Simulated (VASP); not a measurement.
# MgCdTe2 in VASP: work function with PBE

Aim: the work function of MgCdTe2 with PBE.

Everything below comes from runs of VASP 6.6.1. Logs are shortened: lines on timing, memory, paths and dates and some standing lists are left out, and cuts for length are marked.

**1. The cell of the first run**

The cell holds a slab with vacuum, 8 atoms: a = 4.611 Å, b = 4.611 Å, c = 27.173 Å, α = 90.00°, β = 90.00°, γ = 120.00°.

**2. Work function, PBE (the (0 0 1) slab of MgCdTe2, cut from the database cell, not relaxed)**

The input, INCAR:

```
SYSTEM = MgCdTe2
  ALGO = Fast
  DIPOL = 0.5 0.5 0.499
  EDIFF = 1E-6
  ENCUT = 520
  GGA = PE
  IDIPOL = 3
  ISIF = 2
  ISMEAR = 0
  LASPH = .TRUE.
  LCHARG = .TRUE.
  LDIPOL = .TRUE.
  LELF = .TRUE.
  LREAL = .FALSE.
  LVACPOTAV = .TRUE.
  LVHAR = .TRUE.
  LWAVE = .FALSE.
  NELM = 100
  PREC = Accurate
  SIGMA = 0.05
```

The input, KPOINTS:

```
k-points
0
G
  7 7 1
  0 0 0
```

The input, POSCAR:

```
MgCdTe2
1.0
    4.6111893314      0.0000000000      0.0000000000
   -2.3055946658      3.9934071027      0.0000000000
    0.0000000000      0.0000000000     27.1733906451
Te Mg Cd
4 2 2
Direct
    0.0000000000      0.0000000000      0.2760053060
    0.3333333333      0.6666666667      0.4117217977
    0.6666666667      0.3333333333      0.5522536967
    0.0000000000      0.0000000000      0.6879701884
    0.3333333333      0.6666666667      0.3085237389
    0.0000000000      0.0000000000      0.5847721295
    0.6666666667      0.3333333333      0.4477463033
    0.3333333333      0.6666666667      0.7239946940
```

Potentials or basis: VASP PAW PBE potentials, release 64 (Te, Mg, Cd).

Launch:

```bash
cat potpaw_PBE.64/Te/POTCAR potpaw_PBE.64/Mg/POTCAR potpaw_PBE.64/Cd/POTCAR > POTCAR
mpirun -np 1 vasp_std > vasp.out
```

OUTCAR:

```text
SYSTEM = MgCdTe2
   EDIFF = 1E-6
   ENCUT = 520
   GGA = PE
   ISIF = 2
   ISMEAR = 0
   LASPH = .TRUE.
   LREAL = .FALSE.
   NELM = 100
   PREC = Accurate

 ion  position               nearest neighbor table
   1  0.000  0.000  0.276-   5 2.81   5 2.81   5 2.81
   2  0.333  0.667  0.412-   5 2.80   7 2.84   7 2.84   7 2.84
   3  0.667  0.333  0.552-   6 2.81   6 2.81   6 2.81   7 2.84
   4  0.000  0.000  0.688-   6 2.80   8 2.84   8 2.84   8 2.84
   5  0.333  0.667  0.309-   2 2.80   1 2.81   1 2.81   1 2.81
   6  0.000  0.000  0.585-   4 2.80   3 2.81   3 2.81   3 2.81
   7  0.667  0.333  0.448-   2 2.84   2 2.84   2 2.84   3 2.84
   8  0.333  0.667  0.724-   4 2.84   4 2.84   4 2.84

  LATTYP: Found a hexagonal cell.
 ALAT       =     4.6111893314
 C/A-ratio  =     5.8929245130

  Lattice vectors:

 A1 = (   4.6111893314,   0.0000000000,   0.0000000000)
 A2 = (  -2.3055946658,   3.9934071027,   0.0000000000)
 A3 = (   0.0000000000,   0.0000000000,  27.1733906451)

Analysis of symmetry for initial positions (statically):
=====================================================================
 Subroutine PRICEL returns:
 Original cell was already a primitive cell.

 Routine SETGRP: Setting up the symmetry group for a
 hexagonal supercell.

 Subroutine GETGRP returns: Found  6 space group operations
 (whereof  6 operations were pure point group operations)
 out of a pool of 24 trial point group operations.

The static configuration has the point symmetry C_3v.

Analysis of symmetry for dynamics (positions and initial velocities):
=====================================================================
 Subroutine PRICEL returns:
 Original cell was already a primitive cell.

 Routine SETGRP: Setting up the symmetry group for a
 hexagonal supercell.

 Subroutine GETGRP returns: Found  6 space group operations
 (whereof  6 operations were pure point group operations)
 out of a pool of 24 trial point group operations.

The dynamic configuration has the point symmetry C_3v.

 Subroutine INISYM returns: Found  6 space group operations
 (whereof  6 operations are pure point group operations),
 and found     1 'primitive' translations

----------------------------------------------------------------------------------------

                                     Primitive cell

  volume of cell :     500.3805

  direct lattice vectors                    reciprocal lattice vectors
     4.611189331  0.000000000  0.000000000     0.216863791  0.125206368  0.000000000
    -2.305594666  3.993407103  0.000000000     0.000000000  0.250412736  0.000000000
     0.000000000  0.000000000 27.173390645     0.000000000  0.000000000  0.036800707

  length of vectors
     4.611189331  4.611189331 27.173390645     0.250412736  0.250412736  0.036800707

  position of ions in fractional coordinates (direct lattice)
     0.000000000  0.000000000  0.276005306
     0.333333333  0.666666667  0.411721798
     0.666666667  0.333333333  0.552253697
     0.000000000  0.000000000  0.687970188
     0.333333333  0.666666667  0.308523739
     0.000000000  0.000000000  0.584772130
     0.666666667  0.333333333  0.447746303
     0.333333333  0.666666667  0.723994694

  ion indices of the primitive-cell ions
   primitive index   ion index
                 1           1
                 2           2
                 3           3
                 4           4
                 5           5
                 6           6
                 7           7
                 8           8

----------------------------------------------------------------------------------------

 KPOINTS: k-points

Automatic generation of k-mesh.
 Grid dimensions read from file:
 generate k-points for:    7    7    1

 Generating k-lattice:

  Cartesian coordinates                     Fractional coordinates (reciprocal lattice)
     0.030980542  0.017886624  0.000000000     0.142857143  0.000000000  0.000000000
     0.000000000  0.035773248  0.000000000     0.000000000  0.142857143  0.000000000
     0.000000000  0.000000000  0.036800707     0.000000000  0.000000000  1.000000000

  Length of vectors
     0.035773248  0.035773248  0.036800707

  Shift w.r.t. Gamma in fractional coordinates (k-lattice)
     0.000000000  0.000000000  0.000000000

 Subroutine IBZKPT returns following result:
 ===========================================

 Found      8 irreducible k-points:

 Following reciprocal coordinates:
            Coordinates               Weight
  0.000000  0.000000  0.000000      1.000000
  0.142857  0.000000  0.000000      6.000000
  0.285714  0.000000  0.000000      6.000000
  0.428571  0.000000  0.000000      6.000000
  0.142857  0.142857  0.000000      6.000000
  0.285714  0.142857  0.000000     12.000000
  0.428571  0.142857  0.000000      6.000000
  0.285714  0.285714  0.000000      6.000000
   k-points           NKPTS =      8   k-points in BZ     NKDIM =      8   number of bands    NBANDS=     31
   number of dos      NEDOS =    301   number of ions     NIONS =      8
   total plane-waves  NPLWV = 272160
   dimension x,y,z NGX =    36 NGY =   36 NGZ =  210
   dimension x,y,z NGXF=    72 NGYF=   72 NGZF=  420
   ions per type =               4   2   2
   NGX,Y,Z   is equivalent  to a cutoff of  12.98, 12.98, 12.85 a.u.
   NGXF,Y,Z  is equivalent  to a cutoff of  25.96, 25.96, 25.70 a.u.
 SYSTEM =  MgCdTe2
   PREC   = accura    normal or accurate (medium, high low for compatibility)
   ISTART =      0    job   : 0-new  1-cont  2-samecut
   ICHARG =      2    charge: 1-file 2-atom 10-const
   ISPIN  =      1    spin polarized calculation?
   LNONCOLLINEAR =      F non collinear calculations
   LSORBIT =      F    spin-orbit coupling
   LASPH  =      T    aspherical Exc in radial PAW
   ENCUT  =  520.0 eV  38.22 Ry    6.18 a.u.   8.57  8.57 50.52*2*pi/ulx,y,z
   NELM   =    100;   NELMIN=  2; NELMDL= -5     # of ELM steps
   EDIFF  = 0.1E-05   stopping-criterion for ELM
   LREAL  =      F    real-space projection
   EDIFFG = 0.1E-04   stopping-criterion for IOM
   NSW    =      0    number of steps for IOM
   IBRION =     -1    ionic relax: 0-MD 1-quasi-New 2-CG
   NFREE  =      0    steps in history (QN), initial steepest desc. (CG)
   ISIF   =      2    stress and relaxation
   ISYM   =      2    0-nonsym 1-usesym 2-fastsym
   POTIM  = 0.5000    time-step for ionic-motion
   TEBEG  =    0.0;   TEEND  =   0.0 temperature during run
   PSTRESS=    0.0 pullay stress
   NELECT =      52.0000    total number of electrons
   NUPDOWN=      -1.0000    fix difference up-down
   EMIN   =  10.00;   EMAX   =-10.00  energy-range for DOS
   EFERMI =   0.00;   METHOD = LEGACY
   ISMEAR =     0;   SIGMA  =   0.05  broadening in eV -4-tet -1-fermi 0-gaus
   EFERMI_NEDOS =   21; number of points for ismear=-14 and -15
   IALGO  =     68    algorithm
   IMIX   =      4    mixing-type and parameters
     AMIX     =   0.40;   BMIX     =  1.00
     AMIX_MAG =   1.60;   BMIX_MAG =  1.00
  volume/ion in A,a.u.               =      62.55       422.09
  Fermi-wavevector in a.u.,A,eV,Ry     =   0.769678  1.454481  8.060152  0.592404
  Thomas-Fermi vector in A             =   1.870719
   LORBIT       =      0    0 simple, 1 ext, 2 COOP (PROOUT), +10 PAW based schemes
   GGA     = PE    functional components
   LHFCALC =     F    Hartree Fock is set to
   AEXX    =    0.0000 exact exchange contribution
   IVDW    =     0    specifies the selected vdW correction
   LEPSILON=     F    determine dielectric tensor
   LRPA    =     F    only Hartree local field effects (RPA)
 non-spin polarized calculation
 RMM-DIIS sequential band-by-band and
 Gauss-broadening in eV      SIGMA  =   0.05
  energy-cutoff  :      520.00
  volume of cell :      500.38
 maximum number of plane-waves:     13535
 NGX is ok and might be reduce to    36
   NGX = 17   NGY = 17   NGZ =101

 dipolmoment           0.000000      0.000000      0.000035 electrons x Angstroem

 number of electron      52.0000010 magnetization

 dipolmoment           0.000000      0.000000     -0.340452 electrons x Angstroem

 Free energy of the ion-electron system (eV)
  ---------------------------------------------------
  ext. energy  EPLUGINS =         0.00000000
  ---------------------------------------------------
  free energy    TOTEN  =       -20.72762861 eV

  energy without entropy =      -20.71320996  energy(sigma->0) =      -20.72041929

 E-fermi :  -0.5537     XC(G=0):  -4.9678

 val. band max:       -0.5791311304   @ k =   0.1429   0.0000   0.0000
 cond. band min:      -0.5441405274   @ k =   0.1429   0.0000   0.0000
 fundamental gap:      0.0349906030
 Fermi energy:        -0.5536518917

 k-point     1 :       0.0000    0.0000    0.0000
  band No.  band energies     occupation
      1     -12.8585      2.00000
      2     -11.8930      2.00000
      3     -11.3220      2.00000
      4     -10.2471      2.00000
      5     -10.2471      2.00000
      6     -10.0677      2.00000
[... 23 lines left out ...]
     30       1.3016      0.00000
     31       2.7268      0.00000

 k-point     2 :       0.1429    0.0000    0.0000
  band No.  band energies     occupation
      1     -12.8083      2.00000
      2     -11.8307      2.00000
      3     -11.2758      2.00000
      4     -10.2339      2.00000
      5     -10.2184      2.00000
      6     -10.0742      2.00000
[... 23 lines left out ...]
     30       1.9082      0.00000
     31       3.3382      0.00000

 k-point     3 :       0.2857    0.0000    0.0000
  band No.  band energies     occupation
      1     -12.6961      2.00000
      2     -11.6817      2.00000
      3     -11.1734      2.00000
      4     -10.2078      2.00000
      5     -10.1620      2.00000
      6     -10.0797      2.00000
[... 23 lines left out ...]
     30       2.0670      0.00000
     31       3.4033      0.00000

 k-point     4 :       0.4286    0.0000    0.0000
  band No.  band energies     occupation
      1     -12.6074      2.00000
      2     -11.5508      2.00000
      3     -11.0940      2.00000
      4     -10.1916      2.00000
      5     -10.1401      2.00000
      6     -10.0733      2.00000
[... 23 lines left out ...]
     30       1.9397      0.00000
     31       3.0935      0.00000

 k-point     5 :       0.1429    0.1429    0.0000
  band No.  band energies     occupation
      1     -12.7272      2.00000
      2     -11.7246      2.00000
      3     -11.2016      2.00000
      4     -10.2169      2.00000
      5     -10.1723      2.00000
      6     -10.0802      2.00000
[... 23 lines left out ...]
     30       2.6384      0.00000
     31       4.0566      0.00000

 k-point     6 :       0.2857    0.1429    0.0000
  band No.  band energies     occupation
      1     -12.6275      2.00000
      2     -11.5816      2.00000
      3     -11.1119      2.00000
      4     -10.1990      2.00000
      5     -10.1341      2.00000
      6     -10.0804      2.00000
[... 23 lines left out ...]
     30       2.3713      0.00000
     31       3.8453      0.00000

 k-point     7 :       0.4286    0.1429    0.0000
  band No.  band energies     occupation
      1     -12.5841      2.00000
      2     -11.5134      2.00000
      3     -11.0733      2.00000
      4     -10.1923      2.00000
      5     -10.1271      2.00000
      6     -10.0730      2.00000
[... 23 lines left out ...]
     30       2.2184      0.00000
     31       3.7258      0.00000

 k-point     8 :       0.2857    0.2857    0.0000
  band No.  band energies     occupation
      1     -12.5743      2.00000
      2     -11.4972      2.00000
      3     -11.0647      2.00000
      4     -10.1951      2.00000
      5     -10.1096      2.00000
      6     -10.0787      2.00000
[... 23 lines left out ...]
     30       2.7800      0.00000
     31       2.9661      0.00000

------------------------ aborting loop because EDIFF is reached ----------------------------------------

  FORCE on cell =-STRESS in cart. coord.  units (eV):
  Direction    XX          YY          ZZ          XY          YZ          ZX
  --------------------------------------------------------------------------------------
  -------------------------------------------------------------------------------------
  Total        0.8801529      0.8801529      2.4733508     -0.0000000      0.0000000     -0.0000000
  in kB        2.8181775      2.8181775      7.9194664     -0.0000000      0.0000000     -0.0000000
  external PRESSURE =       4.5186071 kB  Pullay stress =       0.0000000 kB

 VOLUME and BASIS-vectors are now :
 -----------------------------------------------------------------------------
  energy-cutoff  :      520.00
  volume of cell :      500.38
      direct lattice vectors                 reciprocal lattice vectors
     4.611189331  0.000000000  0.000000000     0.216863791  0.125206368  0.000000000
    -2.305594666  3.993407103  0.000000000     0.000000000  0.250412736  0.000000000
     0.000000000  0.000000000 27.173390645     0.000000000  0.000000000  0.036800707

 POSITION                                       TOTAL-FORCE (eV/Angst)
 -----------------------------------------------------------------------------------
      0.00000      0.00000      7.50000        -0.000000      0.000000      0.067783
     -0.00000      2.66227     11.18788        -0.000000      0.000000      0.373624
      2.30559      1.33114     15.00661         0.000000     -0.000000      0.485980
      0.00000      0.00000     18.69448        -0.000000      0.000000      0.640465
     -0.00000      2.66227      8.38364        -0.000000      0.000000     -0.385536
      0.00000      0.00000     15.89024        -0.000000      0.000000     -0.463509
      2.30559      1.33114     12.16679        -0.000000      0.000000     -0.431555
     -0.00000      2.66227     19.67339         0.000000     -0.000000     -0.287252
 -----------------------------------------------------------------------------------
    total drift:                                0.000001     -0.000000     -0.000353

  FREE ENERGIE OF THE ION-ELECTRON SYSTEM (eV)
  ---------------------------------------------------
  free  energy   TOTEN  =       -20.7276286138 eV

  energy  without entropy=      -20.7132099642  energy(sigma->0) =      -20.72041929

 vacuum level on the upper side and lower side of the slab         2.323         5.670
```

Wall time 7.7 min (1 thread of Intel Xeon Platinum 8259CL at 2.50GHz (Skylake/Cascade Lake), shared host); peak memory 0.65 GiB.

Results:

| Item | Value |
| --- | --- |
| Free energy | -20.7276 eV |
| Largest force | 0.640 eV/Å |
| Band gap on the k mesh | none (metal or under the smearing width) |
| Work function of the upper face | 2.88 eV |
| Work function of the lower face | 6.22 eV |

Forces in eV/Å, atoms in the order of the input:
```
Te   0.000  0.000  0.068
Te   0.000  0.000  0.374
Te   0.000  0.000  0.486
Te   0.000  0.000  0.640
Mg   0.000  0.000 -0.386
Mg   0.000  0.000 -0.464
Cd   0.000  0.000 -0.432
Cd   0.000  0.000 -0.287
```

Spin-orbit coupling is left out, which matters for the levels of Te.
